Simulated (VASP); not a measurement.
# RbLuSe2 (R-3m) in VASP: further runs, part 2 of 2

VASP 6.6.1. The steps go on from the part before.

### Step 3. Single point, PBEsol (equal xx and yy strain of +1 %)

File INCAR:

```
SYSTEM = RbLuSe2
PREC = Accurate ; ENCUT = 520
EDIFF = 1E-7 ; ISMEAR = -1
SIGMA = 0.03 ; LREAL = .FALSE.
LASPH = .TRUE. ; NELM = 100
ALGO = Normal ; ISIF = 2
LWAVE = .FALSE. ; LCHARG = .FALSE.
GGA = PS ; NBANDS = 31
```

File KPOINTS:

```
Automatic mesh
0
G
  7 7 7
  0 0 0
```

File POSCAR:

```
RbLuSe2
1.0
    2.0853480273      1.2039762449      7.8713300000
   -2.0853480273      1.2039762449      7.8713300000
    0.0000000000     -2.4079524898      7.8713300000
Rb Lu Se
1 1 2
Direct
    0.0000000000      0.0000000000      0.0000000000
    0.5000000000      0.5000000000      0.5000000000
    0.2317900000      0.2317900000      0.2317900000
    0.7682100000      0.7682100000      0.7682100000
```

Potentials or basis: VASP PAW PBE potentials, release 64 (Rb_sv, Lu, Se).

Launch:

```
> cat potpaw_PBE.64/Rb_sv/POTCAR potpaw_PBE.64/Lu/POTCAR potpaw_PBE.64/Se/POTCAR > POTCAR
> mpirun -np 1 vasp_std > vasp.out
```

OUTCAR:

```text
SYSTEM = RbLuSe2
   PREC = Accurate
   ENCUT = 520
   EDIFF = 1E-7
   ISMEAR = -1
   LREAL = .FALSE.
   LASPH = .TRUE.
   NELM = 100
   ISIF = 2
   GGA = PS

 ion  position               nearest neighbor table
   1  0.000  0.000  0.000-   4 3.40   3 3.40   4 3.40   4 3.40   3 3.40   3 3.40   2 4.61   2 4.61
                             2 4.61   2 4.61   2 4.61   2 4.61
   2  0.500  0.500  0.500-   3 2.86   4 2.86   3 2.86   3 2.86   4 2.86   4 2.86   1 4.61   1 4.61
                             1 4.61   1 4.61   1 4.61   1 4.61
   3  0.232  0.232  0.232-   2 2.86   2 2.86   2 2.86   1 3.40   1 3.40   1 3.40
   4  0.768  0.768  0.768-   2 2.86   2 2.86   2 2.86   1 3.40   1 3.40   1 3.40

  LATTYP: Found a trigonal (rhomboedric) cell.
 ALAT       =     8.2314076052
 COS(alpha) =     0.8716372918

  Lattice vectors:

 A1 = (   2.0853480273,   1.2039762449,   7.8713300000)
 A2 = (  -2.0853480273,   1.2039762449,   7.8713300000)
 A3 = (   0.0000000000,  -2.4079524898,   7.8713300000)

Analysis of symmetry for initial positions (statically):
=====================================================================
 Subroutine PRICEL returns:
 Original cell was already a primitive cell.

 Routine SETGRP: Setting up the symmetry group for a
 trigonal (rhombohedral) supercell.

 Subroutine GETGRP returns: Found 12 space group operations
 (whereof 12 operations were pure point group operations)
 out of a pool of 12 trial point group operations.

The static configuration has the point symmetry D_3d.

Analysis of symmetry for dynamics (positions and initial velocities):
=====================================================================
 Subroutine PRICEL returns:
 Original cell was already a primitive cell.

 Routine SETGRP: Setting up the symmetry group for a
 trigonal (rhombohedral) supercell.

 Subroutine GETGRP returns: Found 12 space group operations
 (whereof 12 operations were pure point group operations)
 out of a pool of 12 trial point group operations.

The dynamic configuration has the point symmetry D_3d.

 Subroutine INISYM returns: Found 12 space group operations
 (whereof 12 operations are pure point group operations),
 and found     1 'primitive' translations

----------------------------------------------------------------------------------------

                                     Primitive cell

  volume of cell :     118.5757

  direct lattice vectors                    reciprocal lattice vectors
     2.085348027  1.203976245  7.871330000     0.239768131  0.138430195  0.042347778
    -2.085348027  1.203976245  7.871330000    -0.239768131  0.138430195  0.042347778
     0.000000000 -2.407952490  7.871330000     0.000000000 -0.276860391  0.042347778

  length of vectors
     8.231407605  8.231407605  8.231407605     0.280080364  0.280080364  0.280080364

  position of ions in fractional coordinates (direct lattice)
     0.000000000  0.000000000  0.000000000
     0.500000000  0.500000000  0.500000000
     0.231790000  0.231790000  0.231790000
     0.768210000  0.768210000  0.768210000

  ion indices of the primitive-cell ions
   primitive index   ion index
                 1           1
                 2           2
                 3           3
                 4           4

----------------------------------------------------------------------------------------

[... 27 lines left out ...]
  0.142857  0.000000  0.000000      6.000000
  0.285714 -0.000000  0.000000      6.000000
  0.428571 -0.000000  0.000000      6.000000
  0.142857  0.142857  0.000000      6.000000
  0.285714  0.142857  0.000000     12.000000
[... 16 lines left out ...]
  0.285714  0.285714  0.142857      6.000000
  0.428571  0.285714  0.142857     12.000000
 [... further k-points ...]
   k-points           NKPTS =     44   k-points in BZ     NKDIM =     44   number of bands    NBANDS=     31
   number of dos      NEDOS =    301   number of ions     NIONS =      4
   total plane-waves  NPLWV = 262144
   dimension x,y,z NGX =    64 NGY =   64 NGZ =   64
   dimension x,y,z NGXF=   128 NGYF=  128 NGZF=  128
   ions per type =               1   1   2
   NGX,Y,Z   is equivalent  to a cutoff of  12.93, 12.93, 12.93 a.u.
   NGXF,Y,Z  is equivalent  to a cutoff of  25.85, 25.85, 25.85 a.u.
 SYSTEM =  RbLuSe2
   PREC   = accura    normal or accurate (medium, high low for compatibility)
   ISTART =      0    job   : 0-new  1-cont  2-samecut
   ICHARG =      2    charge: 1-file 2-atom 10-const
   ISPIN  =      1    spin polarized calculation?
   LNONCOLLINEAR =      F non collinear calculations
   LSORBIT =      F    spin-orbit coupling
   LASPH  =      T    aspherical Exc in radial PAW
   ENCUT  =  520.0 eV  38.22 Ry    6.18 a.u.  15.30 15.30 15.30*2*pi/ulx,y,z
   NELM   =    100;   NELMIN=  2; NELMDL= -5     # of ELM steps
   EDIFF  = 0.1E-06   stopping-criterion for ELM
   LREAL  =      F    real-space projection
   EDIFFG = 0.1E-05   stopping-criterion for IOM
   NSW    =      0    number of steps for IOM
   IBRION =     -1    ionic relax: 0-MD 1-quasi-New 2-CG
   NFREE  =      0    steps in history (QN), initial steepest desc. (CG)
   ISIF   =      2    stress and relaxation
   ISYM   =      2    0-nonsym 1-usesym 2-fastsym
   POTIM  = 0.5000    time-step for ionic-motion
   TEBEG  =    0.0;   TEEND  =   0.0 temperature during run
   PSTRESS=    0.0 pullay stress
   NELECT =      46.0000    total number of electrons
   NUPDOWN=      -1.0000    fix difference up-down
   EMIN   =  10.00;   EMAX   =-10.00  energy-range for DOS
   EFERMI =   0.00;   METHOD = LEGACY
   ISMEAR =    -1;   SIGMA  =   0.03  broadening in eV -4-tet -1-fermi 0-gaus
   EFERMI_NEDOS =   21; number of points for ismear=-14 and -15
   IALGO  =     38    algorithm
   IMIX   =      4    mixing-type and parameters
     AMIX     =   0.40;   BMIX     =  1.00
     AMIX_MAG =   1.60;   BMIX_MAG =  1.00
  volume/ion in A,a.u.               =      29.64       200.05
  Fermi-wavevector in a.u.,A,eV,Ry     =   1.193976  2.256287 19.396167  1.425578
  Thomas-Fermi vector in A             =   2.329977
   LORBIT       =      0    0 simple, 1 ext, 2 COOP (PROOUT), +10 PAW based schemes
   GGA     = PS    functional components
   LHFCALC =     F    Hartree Fock is set to
   AEXX    =    0.0000 exact exchange contribution
   IVDW    =     0    specifies the selected vdW correction
   LEPSILON=     F    determine dielectric tensor
   LRPA    =     F    only Hartree local field effects (RPA)
 non-spin polarized calculation
  energy-cutoff  :      520.00
  volume of cell :      118.58
 maximum number of plane-waves:      3213
 NGX is ok and might be reduce to    64
   NGX = 31   NGY = 31   NGZ = 31

 number of electron      45.9999998 magnetization

 Free energy of the ion-electron system (eV)
  ---------------------------------------------------
  ext. energy  EPLUGINS =         0.00000000
  ---------------------------------------------------
  free energy    TOTEN  =       -20.37880341 eV

  energy without entropy =      -20.37880341  energy(sigma->0) =      -20.37880341

 E-fermi :   2.0602     XC(G=0):  -9.1541

 val. band max:        1.3654567610   @ k =   0.0000   0.0000   0.0000
 cond. band min:       3.2816300979   @ k =  -0.4286  -0.4286   0.1429
 fundamental gap:      1.9161733369
 Fermi energy:         2.0601611353

 k-point     1 :       0.0000    0.0000    0.0000
  band No.  band energies     occupation
      1     -54.2556      2.00000
      2     -24.9461      2.00000
      3     -24.8719      2.00000
      4     -24.8719      2.00000
      5     -24.8386      2.00000
      6     -10.6683      2.00000
[... 805 lines left out ...]
     30       6.9332      0.00000
     31       7.6430      0.00000

 [... further k-points ...]

------------------------ aborting loop because EDIFF is reached ----------------------------------------

  FORCE on cell =-STRESS in cart. coord.  units (eV):
  Direction    XX          YY          ZZ          XY          YZ          ZX
  --------------------------------------------------------------------------------------
  -------------------------------------------------------------------------------------
  Total       -1.4952986     -1.4952986     -1.0094198      0.0000000      0.0000000      0.0000000
  in kB      -20.2042468    -20.2042468    -13.6391269      0.0000000      0.0000000      0.0000000
  external PRESSURE =     -18.0158735 kB  Pullay stress =       0.0000000 kB

 VOLUME and BASIS-vectors are now :
 -----------------------------------------------------------------------------
  energy-cutoff  :      520.00
  volume of cell :      118.58
      direct lattice vectors                 reciprocal lattice vectors
     2.085348027  1.203976245  7.871330000     0.239768131  0.138430195  0.042347778
    -2.085348027  1.203976245  7.871330000    -0.239768131  0.138430195  0.042347778
     0.000000000 -2.407952490  7.871330000     0.000000000 -0.276860391  0.042347778

 POSITION                                       TOTAL-FORCE (eV/Angst)
 -----------------------------------------------------------------------------------
      0.00000      0.00000      0.00000         0.000000     -0.000000      0.000000
      0.00000      0.00000     11.80700        -0.000000     -0.000000      0.000000
      0.00000      0.00000      5.47349        -0.000000     -0.000000     -0.224293
      0.00000      0.00000     18.14050        -0.000000      0.000000      0.224293
 -----------------------------------------------------------------------------------
    total drift:                                0.000000      0.000000     -0.000000

  FREE ENERGIE OF THE ION-ELECTRON SYSTEM (eV)
  ---------------------------------------------------
  free  energy   TOTEN  =       -20.3788034058 eV

  energy  without entropy=      -20.3788034058  energy(sigma->0) =      -20.37880341
```

OSZICAR:

```text
N       E                     dE             d eps       ncg     rms          rms(c)
DAV:   1     0.319876558088E+03    0.31988E+03   -0.19114E+04  3981   0.370E+03
DAV:   2     0.201251889980E+02   -0.29975E+03   -0.28187E+03  3480   0.621E+02
DAV:   3    -0.181008421619E+02   -0.38226E+02   -0.37617E+02  3513   0.118E+02
DAV:   4    -0.211136397743E+02   -0.30128E+01   -0.29917E+01  4816   0.301E+01
DAV:   5    -0.212183547850E+02   -0.10472E+00   -0.10457E+00  3590   0.413E+00    0.739E+00
DAV:   6    -0.204458275094E+02    0.77253E+00   -0.14754E+00  4623   0.380E+01    0.422E+00
DAV:   7    -0.203782207786E+02    0.67607E-01   -0.98968E-01  3521   0.465E+00    0.172E+00
DAV:   8    -0.203772199714E+02    0.10008E-02   -0.10632E-01  4011   0.347E+00    0.477E-01
DAV:   9    -0.203779720996E+02   -0.75213E-03   -0.83293E-03  3631   0.128E+00    0.159E-01
DAV:  10    -0.203785686886E+02   -0.59659E-03   -0.19130E-03  3908   0.203E-01    0.983E-02
DAV:  11    -0.203787835840E+02   -0.21490E-03   -0.28008E-04  3393   0.153E-01    0.280E-02
DAV:  12    -0.203787989752E+02   -0.15391E-04   -0.10145E-04  3973   0.773E-02    0.981E-03
DAV:  13    -0.203788034181E+02   -0.44429E-05   -0.21101E-05  3164   0.268E-02    0.416E-03
DAV:  14    -0.203788033139E+02    0.10418E-06   -0.16691E-06  3884   0.947E-03    0.325E-03
DAV:  15    -0.203788034058E+02   -0.91863E-07   -0.94558E-07  3591   0.840E-03
   1 F= -.20378803E+02 E0= -.20378803E+02  d E =-.168737E-11
```

stdout:

```text
POSCAR found type information on POSCAR RbLuSe
 POSCAR found :  3 types and       4 ions
 scaLAPACK will be used
 -----------------------------------------------------------------------------
|                                                                             |
|                                                                             |
|     You enforced a specific xc type in the INCAR file but a different       |
|     I HOPE YOU KNOW WHAT YOU ARE DOING!                                     |
|                                                                             |
 -----------------------------------------------------------------------------

 LDA part: xc-table for (Slater+PW92), standard interpolation
 POSCAR, INCAR and KPOINTS ok, starting setup
 FFT: planning ... GRIDC
 FFT: planning ... GRID_SOFT
 FFT: planning ... GRID
 WAVECAR not read
 entering main loop
```

Run time: 7.9 min. Hardware: 1 thread of Intel Xeon Platinum 8559C (Emerald Rapids), shared host; peak memory 0.62 GiB.

What came out:

```
Free energy            : -20.3788 eV
Pressure               : -1.8 GPa
Largest force          : 0.224 eV/Å
Band gap on the k mesh : 1.92 eV (least direct gap 2.52 eV)
```

Forces on the atoms (eV/Å):
```
Rb   0.000  0.000  0.000
Lu   0.000  0.000  0.000
Se   0.000  0.000 -0.224
Se   0.000  0.000  0.224
```

Stress tensor (GPa, compression positive):
```
-2.02  0.00  0.00
 0.00 -2.02  0.00
 0.00  0.00 -1.36
```

Levels at points of the mesh, in eV from the valence-band top:
```
           k point  band 19  band 20  band 21  band 22  band 23  band 24  band 25  band 26  band 27  band 28
(0.00, 0.00, 0.00)    -1.63    -1.63    -0.30     0.00     0.00     2.52     3.01     3.17     3.17     4.73
```

Caveat: the cell differs from its parent crystal (equal xx and yy strain of +1 %); the PAW data sets were made with another functional, which shifts forces and pressure a little; spin-orbit coupling is left out, which moves the levels of the heavy elements.

### Step 4. Single point, PBEsol (equal xx and yy strain of +2 %)

File INCAR:

```
SYSTEM = RbLuSe2
PREC = Accurate
ENCUT = 520
EDIFF = 1E-6
ISMEAR = -1
SIGMA = 0.03
LREAL = .False.
LASPH = .True.
NELM = 100
ALGO = Normal
ISIF = 2
LWAVE = .False.
LCHARG = .False.
GGA = PS
NBANDS = 31
```

File KPOINTS:

```
Automatic mesh
0
Gamma
  7 7 7
  0 0 0
```

File POSCAR:

```
RbLuSe2
1.0
    2.1059950374      1.2158968018      7.8713300000
   -2.1059950374      1.2158968018      7.8713300000
    0.0000000000     -2.4317936035      7.8713300000
Rb Lu Se
1 1 2
Direct
    0.0000000000      0.0000000000      0.0000000000
    0.5000000000      0.5000000000      0.5000000000
    0.2317900000      0.2317900000      0.2317900000
    0.7682100000      0.7682100000      0.7682100000
```

Launch:

```
> cat potpaw_PBE.64/Rb_sv/POTCAR potpaw_PBE.64/Lu/POTCAR potpaw_PBE.64/Se/POTCAR > POTCAR
> mpirun -np 1 vasp_std > vasp.out
```

Wall time 7.4 min (1 thread of Intel Xeon Platinum 8559C (Emerald Rapids), shared host); peak memory 0.67 GiB.

The run converged. Its results:

| Property | Result |
| --- | --- |
| Free energy | -20.3425 eV |
| Pressure | -2.5 GPa |
| Largest force | 0.298 eV/Å |
| Band gap on the k mesh | 1.98 eV (least direct gap 2.49 eV) |

Forces on the atoms (eV/Å):
```
Rb   0.000  0.000  0.000
Lu   0.000  0.000  0.000
Se   0.000  0.000 -0.298
Se   0.000  0.000  0.298
```

Stress tensor (GPa, compression positive):
```
-2.88  0.00  0.00
 0.00 -2.88  0.00
 0.00  0.00 -1.80
```

Levels at points of the mesh, in eV from the valence-band top:
| k point | band 20 | band 21 | band 22 | band 23 | band 24 | band 25 | band 26 | band 27 |
| --- | --- | --- | --- | --- | --- | --- | --- | --- |
| (0.00, 0.00, 0.00) | -1.59 | -0.25 | 0.00 | 0.00 | 2.49 | 3.05 | 3.18 | 3.18 |

Caveat: the cell differs from its parent crystal (equal xx and yy strain of +2 %); the PAW data sets were made with another functional, which shifts forces and pressure a little; spin-orbit coupling is left out, which moves the levels of the heavy elements. A k mesh can miss the band edges.

### Step 5. Summary

| cell | gap on the mesh (eV) | pressure (GPa) | largest force (eV/Å) |
| --- | --- | --- | --- |
| a = 8.218 Å, angles 28.8°, 4 atoms | 1.78 | 0.0 | 0.06 |
| a = 8.231 Å, angles 29.4°, 4 atoms | 1.92 | -1.8 | 0.22 |
| a = 8.238 Å, angles 29.6°, 4 atoms | 1.98 | -2.5 | 0.30 |

Alike in all rows: task single point; level PBEsol; potentials or basis VASP PAW PBE potentials, release 64 (Rb_sv, Lu, Se); no spin polarisation; k mesh 7 × 7 × 7; cutoff (eV) 520; smearing fermi-dirac 0.03 eV.

Caveats: the PAW data sets were made with another functional, which shifts forces and pressure a little; spin-orbit coupling is left out, which moves the levels of the heavy elements.

Absolute energies hang on the potentials; compare differences alone.
